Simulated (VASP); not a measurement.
# Li8Nb8HO23 (a cell with a defect) in VASP: a series of runs

The runs below take Li8Nb8HO23 (a cell with a defect) through single point, with HSE06, PBE.

Program: VASP 6.6.1. These are calculated values, not measurements. Logs are shortened: lines on timing, memory, paths and dates and some standing lists are left out, and cuts for length are marked.

### Step 1. The cell of the first run

The cell holds a defect, 40 atoms: a = 5.550 Å, b = 11.101 Å, c = 11.101 Å, α = 55.75°, β = 55.75°, γ = 55.75°.

### Step 2. Single point, HSE06

Input file POSCAR:

```
Li8Nb8HO23
1.0
    2.5949501352      1.4981951591      4.6722232478
   -5.1899002704      2.9963903182      9.3444464955
    0.0000000000     -5.9927806363      9.3444464955
Li Nb O H
8 8 23 1
Direct
    0.7274213660      0.3478571225      0.3559699135
    0.2136781482      0.1218039845      0.1044605551
    0.7073875465      0.3604076873      0.8649483027
    0.2266125733      0.1130463826      0.6063687500
    0.7181696735      0.8634349309      0.3717082072
    0.2306142716      0.6104072157      0.1082185625
    0.7154856161      0.8586062778      0.8624198672
    0.2046050537      0.6162514541      0.6129771795
    0.9878748677      0.5046847021      0.5009135251
    0.4985554660      0.2551601192      0.2510240513
    1.0017802291      0.5097662905      0.9994122982
    0.4887959612      0.2556070224      0.7550711286
    1.0035479795      1.0063117882      0.5011941099
    0.4937993103      0.7694992730      0.2486975141
    1.0094229090      1.0069114820      0.9944541800
    0.5000331127      0.7547828579      0.7530398087
    0.2905656780      0.3227793568      0.4432500218
    0.6475609066      0.4383320894      0.1373601086
    0.8993323213      0.1366047223      0.3191556561
    0.3911748014      0.0691622928      0.3943327779
    0.7735454877      0.1876462843      0.0753811653
    0.1404482460      0.3831017490      0.1978457526
    0.2850593139      0.3197374857      0.9404170737
    0.6365428362      0.4459802262      0.6314701313
    0.8992811511      0.1423386492      0.8150970847
    0.3915212593      0.0672477025      0.8903658324
    0.7741109113      0.1873609685      0.5751572643
    0.1439743866      0.3897738623      0.6895923646
    0.2910007120      0.8181791204      0.4432645357
    0.6475332038      0.9418893098      0.1248207108
    0.8934717626      0.6338685990      0.3167132035
    0.7661360990      0.6811979797      0.0806315438
    0.1320040969      0.8837300156      0.1995001038
    0.2847493917      0.8179283650      0.9427709290
    0.6474395963      0.9396193920      0.6350257412
    0.8923979224      0.6384764827      0.8184844859
    0.3909230264      0.5674175144      0.8911583287
    0.7873044121      0.6861542316      0.5717924946
    0.1402921425      0.8840815483      0.6981519664
    0.3870101085      0.5706478768      0.3858378081
```

Input file INCAR.step1:

```
ALGO = Normal ; EDIFF = 1E-5
ENCUT = 520 ; GGA = PE
ISIF = 2 ; ISMEAR = -1
LASPH = T ; LCHARG = F
LREAL = Auto ; LWAVE = T
NBANDS = 160 ; NELECT = 268.0
NELM = 60 ; PREC = Accurate
SIGMA = 0.01
```

Input file INCAR.step2:

```
ALGO = Normal ; EDIFF = 1E-6
ENCUT = 520 ; GGA = PE
HFSCREEN = 0.2079 ; ISIF = 2
ISMEAR = -1 ; ISTART = 1
LASPH = T ; LCHARG = F
LHFCALC = T ; LREAL = Auto
LWAVE = F ; NBANDS = 160
NELECT = 268.0 ; NELM = 60
PREC = Accurate ; PRECFOCK = Fast
SIGMA = 0.01
```

Input file KPOINTS:

```
Automatic mesh
0
Gamma
  1 1 1
  0.25 0.25 0.25
```

Potentials or basis: VASP PAW PBE potentials, release 64 (Li_sv, Nb_sv, O, H).

Command:

```console
$ cat potpaw_PBE.64/Li_sv/POTCAR potpaw_PBE.64/Nb_sv/POTCAR potpaw_PBE.64/O/POTCAR potpaw_PBE.64/H/POTCAR > POTCAR
$ cp INCAR.step1 INCAR
$ mpirun -np 1 vasp_std > vasp.out
$ cp INCAR.step2 INCAR
$ mpirun -np 1 vasp_std > vasp.out
```

OUTCAR:

```text
EDIFF = 1E-6
   ENCUT = 520
   GGA = PE
   HFSCREEN = 0.2079
   ISIF = 2
   ISMEAR = -1
   ISTART = 1
   LASPH = T
   LHFCALC = T
   LREAL = Auto
   NELECT = 268.0
   NELM = 60
   PREC = Accurate
   PRECFOCK = Fast

 ion  position               nearest neighbor table
   1  0.727  0.348  0.356-  22 2.05  27 2.11  19 2.17  17 2.17  18 2.25
   2  0.214  0.122  0.104-  23 1.99  19 2.05  30 2.13  21 2.28
   3  0.707  0.360  0.865-  37 2.02  21 2.10  28 2.15  23 2.23
   4  0.227  0.113  0.606-  25 2.05  17 2.07  35 2.09  20 2.23
   5  0.718  0.863  0.372-  20 2.01  33 2.03  38 2.04
   6  0.231  0.610  0.108-  34 2.04  31 2.04  18 2.07
   7  0.715  0.859  0.862-  26 2.05  39 2.07  32 2.14  34 2.25
   8  0.205  0.616  0.613-  36 1.99  29 2.06  24 2.09  38 2.22
   9  0.988  0.505  0.501-  24 1.87  31 1.89  17 1.93  38 2.05  28 2.13
  10  0.499  0.255  0.251-  22 1.88  21 1.92  20 1.94  18 2.06  17 2.12  19 2.17
  11  0.002  0.510  0.999-  36 1.90  18 1.96  32 1.99  23 2.00  37 2.07  22 2.15
  12  0.489  0.256  0.755-  28 1.88  26 1.93  27 1.97  23 2.04  24 2.11  25 2.18
  13  0.004  0.006  0.501-  19 1.90  35 1.94  29 1.98  27 2.03  20 2.10  39 2.14
  14  0.494  0.769  0.249-  33 1.88  30 1.96  32 1.99  29 2.03  31 2.15
  15  0.009  0.007  0.994-  25 1.89  34 1.96  30 1.96  26 2.06  21 2.07  33 2.17
  16  0.500  0.755  0.753-  39 1.89  37 1.96  38 1.98  34 2.06  35 2.06  36 2.12
  17  0.291  0.323  0.443-   9 1.93   4 2.07  10 2.12   1 2.17
[... 7 lines left out ...]
  25  0.899  0.142  0.815-  15 1.89   4 2.05  12 2.18
  26  0.392  0.067  0.890-  12 1.93   7 2.05  15 2.06
  27  0.774  0.187  0.575-  12 1.97  13 2.03   1 2.11
  28  0.144  0.390  0.690-  12 1.88   9 2.13   3 2.15
  29  0.291  0.818  0.443-  13 1.98  14 2.03   8 2.06
  30  0.648  0.942  0.125-  15 1.96  14 1.96   2 2.13
  31  0.893  0.634  0.317-   9 1.89   6 2.04  14 2.15
  32  0.766  0.681  0.081-  14 1.99  11 1.99   7 2.14
  33  0.132  0.884  0.200-  14 1.88   5 2.03  15 2.17
  34  0.285  0.818  0.943-  15 1.96   6 2.04  16 2.06   7 2.25
  35  0.647  0.940  0.635-  13 1.94  16 2.06   4 2.09
  36  0.892  0.638  0.818-  11 1.90   8 1.99  16 2.12
  37  0.391  0.567  0.891-  16 1.96   3 2.02  11 2.07
  38  0.787  0.686  0.572-  16 1.98   5 2.04   9 2.05   8 2.22
  39  0.140  0.884  0.698-  16 1.89   7 2.07  13 2.14
  40  0.387  0.571  0.386-

  LATTYP: Found a base centered monoclinic cell.
 ALAT       =    15.1977748150
 B/A-ratio  =     0.6829815988
 C/A-ratio  =     0.3652177897
 COS(beta)  =    -0.0918250334

  Lattice vectors:

 A1 = (   7.7848504056,  -1.4981951591,  -4.6722232477)
 A2 = (   2.5949501352,   7.4909757954,  -4.6722232477)
 A3 = (   2.5949501352,   1.4981951591,   4.6722232478)

Analysis of symmetry for initial positions (statically):
=====================================================================
[... 194 lines left out ...]
   IMIX   =      1    mixing-type and parameters
     AMIX     =   0.40;   BMIX     =  1.00
     AMIX_MAG =   1.60;   BMIX_MAG =  1.00
  volume/ion in A,a.u.               =      10.90        73.55
  Fermi-wavevector in a.u.,A,eV,Ry     =   1.392010  2.630517 26.363898  1.937692
  Thomas-Fermi vector in A             =   2.515794
   LORBIT       =      0    0 simple, 1 ext, 2 COOP (PROOUT), +10 PAW based schemes
   GGA     = PE    functional components
   LHFCALC =     T    Hartree Fock is set to
   PRECFOCK=fast      Normal, Fast or Accurate (Low or Medium for compatibility)
   ENCUT4O =  -1.0   cutoff for four orbital integrals eV
   NKREDX  =     1    reduce k-point grid by
   NKREDY  =     1    reduce k-point grid by
   NKREDZ  =     1    reduce k-point grid by
   AEXX    =    0.2500 exact exchange contribution
   HFSCREEN=    0.2079 screening length (either q_TF or 0.3 A-1)
   HFSCREENC=   0.2079 screening length for correlation (either q_TF or 0.3 A-1)
   ENCUTFOCK=  -1.0 apply spherical cutoff to Coloumb kernel
   IVDW    =     0    specifies the selected vdW correction
   LEPSILON=     F    determine dielectric tensor
   LRPA    =     F    only Hartree local field effects (RPA)
 non-spin polarized calculation
  energy-cutoff  :      520.00
  volume of cell :      435.95
 maximum number of plane-waves:     11741
 NGX is ok and might be reduce to    42
  NGX = 24; NGY = 48; NGZ = 48

 number of electron     267.9999989 magnetization

 Free energy of the ion-electron system (eV)
  ---------------------------------------------------
  ext. energy  EPLUGINS =         0.00000000
  ---------------------------------------------------
  free energy    TOTEN  =      -371.85408472 eV

  energy without entropy =     -371.85408472  energy(sigma->0) =     -371.85408472

 E-fermi :   6.8551     XC(G=0):  -8.7465

 val. band max:        6.4130944464   @ k =   0.2500   0.2500   0.2500
 cond. band min:       7.1817101241   @ k =   0.2500   0.2500   0.2500
 fundamental gap:      0.7686156777
 Fermi energy:         6.8550976762

 k-point     1 :       0.2500    0.2500    0.2500
  band No.  band energies     occupation
      1     -55.3647      2.00000
      2     -55.2682      2.00000
      3     -55.2645      2.00000
      4     -55.2080      2.00000
      5     -55.1691      2.00000
      6     -55.1159      2.00000
[... 138 lines left out ...]
    145       8.0903      0.00000
    146       8.2334      0.00000
 [bands above 146 left out]

------------------------ aborting loop because EDIFF is reached ----------------------------------------

  FORCE on cell =-STRESS in cart. coord.  units (eV):
  Direction    XX          YY          ZZ          XY          YZ          ZX
  --------------------------------------------------------------------------------------
  -------------------------------------------------------------------------------------
  Total       -9.3583038     -9.3626867     -9.5262841     -1.7655367      1.2694595      1.8694891
  in kB      -34.3934300    -34.4095378    -35.0107873     -6.4886610      4.6654895      6.8707046
  external PRESSURE =     -34.6045850 kB  Pullay stress =       0.0000000 kB

 VOLUME and BASIS-vectors are now :
 -----------------------------------------------------------------------------
  energy-cutoff  :      520.00
  volume of cell :      435.95
      direct lattice vectors                 reciprocal lattice vectors
     2.594950135  1.498195159  4.672223248     0.192681930  0.111244964  0.071343623
    -5.189900270  2.996390318  9.344446495    -0.096340965  0.055622482  0.035671811
     0.000000000 -5.992780636  9.344446495    -0.000000000 -0.111244964  0.035671811

 POSITION                                       TOTAL-FORCE (eV/Angst)
 -----------------------------------------------------------------------------------
      0.08228     -0.00111      9.97555         0.060112      0.013707     -0.038809
     -0.07767      0.05909      3.11267         0.007442     -0.006659     -0.000939
     -0.03484     -3.04372     14.75535        -0.006479     -0.026615     -0.000005
      0.00135     -2.95559      7.78132         0.013684     -0.009383     -0.006356
     -2.61753      1.43558     14.89718        -0.016237      0.019304     -0.007748
     -2.56952      1.52599      7.79264        -0.008589      0.008580     -0.006358
[... 32 lines left out ...]
     -4.22424     -1.32463     15.44057         0.392273      0.166481      0.141663
     -1.95733     -0.02254     10.74603        -0.051882     -0.029881     -0.026897
 -----------------------------------------------------------------------------------
    total drift:                               -0.000871     -0.000050     -0.017304

  FREE ENERGIE OF THE ION-ELECTRON SYSTEM (eV)
  ---------------------------------------------------
  free  energy   TOTEN  =      -371.8540847216 eV

  energy  without entropy=     -371.8540847216  energy(sigma->0) =     -371.85408472
```

OUTCAR.step1:

```text
EDIFF = 1E-5
   ENCUT = 520
   GGA = PE
   ISIF = 2
[... 469 lines left out ...]
     -2.61753      1.43558     14.89718        -0.000185     -0.000035     -0.013460
     -2.56952      1.52599      7.79264        -0.003088     -0.001625     -0.004958
[... 32 lines left out ...]
     -4.22424     -1.32463     15.44057         0.006220      0.014363     -0.000883
     -1.95733     -0.02254     10.74603        -0.007482      0.003739      0.008521
 -----------------------------------------------------------------------------------
    total drift:                                0.001259      0.000258     -0.016615

  FREE ENERGIE OF THE ION-ELECTRON SYSTEM (eV)
  ---------------------------------------------------
  free  energy   TOTEN  =      -307.3518086066 eV

  energy  without entropy=     -307.3518085623  energy(sigma->0) =     -307.35180858
```

Wall time 37 min (1 thread of Intel Xeon Platinum 8375C at 2.90GHz (Ice Lake), shared host); peak memory 0.88 GiB.

What came out:

| Quantity | Value |
| --- | --- |
| Free energy | -371.8541 eV |
| Largest force | 0.585 eV/Å |

Forces on the atoms (eV/Å):
```
Li   0.060  0.014 -0.039
Li   0.007 -0.007 -0.001
Li  -0.006 -0.027  0.000
Li   0.014 -0.009 -0.006
Li  -0.016  0.019 -0.008
Li  -0.009  0.009 -0.006
Li   0.008 -0.009 -0.001
Li  -0.037 -0.017  0.032
Nb  -0.217 -0.155 -0.431
Nb  -0.006  0.157 -0.278
Nb  -0.305  0.033  0.082
Nb   0.021 -0.140 -0.161
Nb   0.022  0.041 -0.194
Nb  -0.332  0.336 -0.009
Nb  -0.119 -0.058 -0.256
Nb  -0.129 -0.167 -0.056
O   -0.385  0.107  0.021
O    0.225 -0.015 -0.036
O    0.044 -0.401  0.151
O   -0.328  0.207  0.064
O   -0.073 -0.329  0.107
O    0.433  0.106  0.189
O   -0.128  0.269 -0.119
O    0.322  0.300  0.163
O    0.030 -0.400  0.097
O   -0.341  0.197  0.041
O    0.009 -0.247  0.011
O    0.327  0.149  0.103
O   -0.373  0.199  0.095
O    0.315  0.116  0.069
O    0.166 -0.492  0.270
O    0.277 -0.085 -0.158
O    0.381  0.131  0.172
O   -0.202  0.283 -0.054
O    0.242  0.060  0.006
O    0.001 -0.317  0.027
O   -0.313  0.212  0.062
O    0.074 -0.207 -0.064
O    0.392  0.166  0.142
H   -0.052 -0.030 -0.027
```

Caveat: the k points lie up to 1.14 Å⁻¹ apart; the cell carries a net charge on a neutralising background, which shifts energy and pressure; the cell is charged against a uniform background, so pressure and absolute levels hang on convention; the cutoff is under 1.25 times the usual one of these potentials, so pressure, stress and relaxed cells hold a basis-set (Pulay) error; the PAW data sets were made with another functional, which shifts forces and pressure a little.

(Part 1 of 2 ends here.)
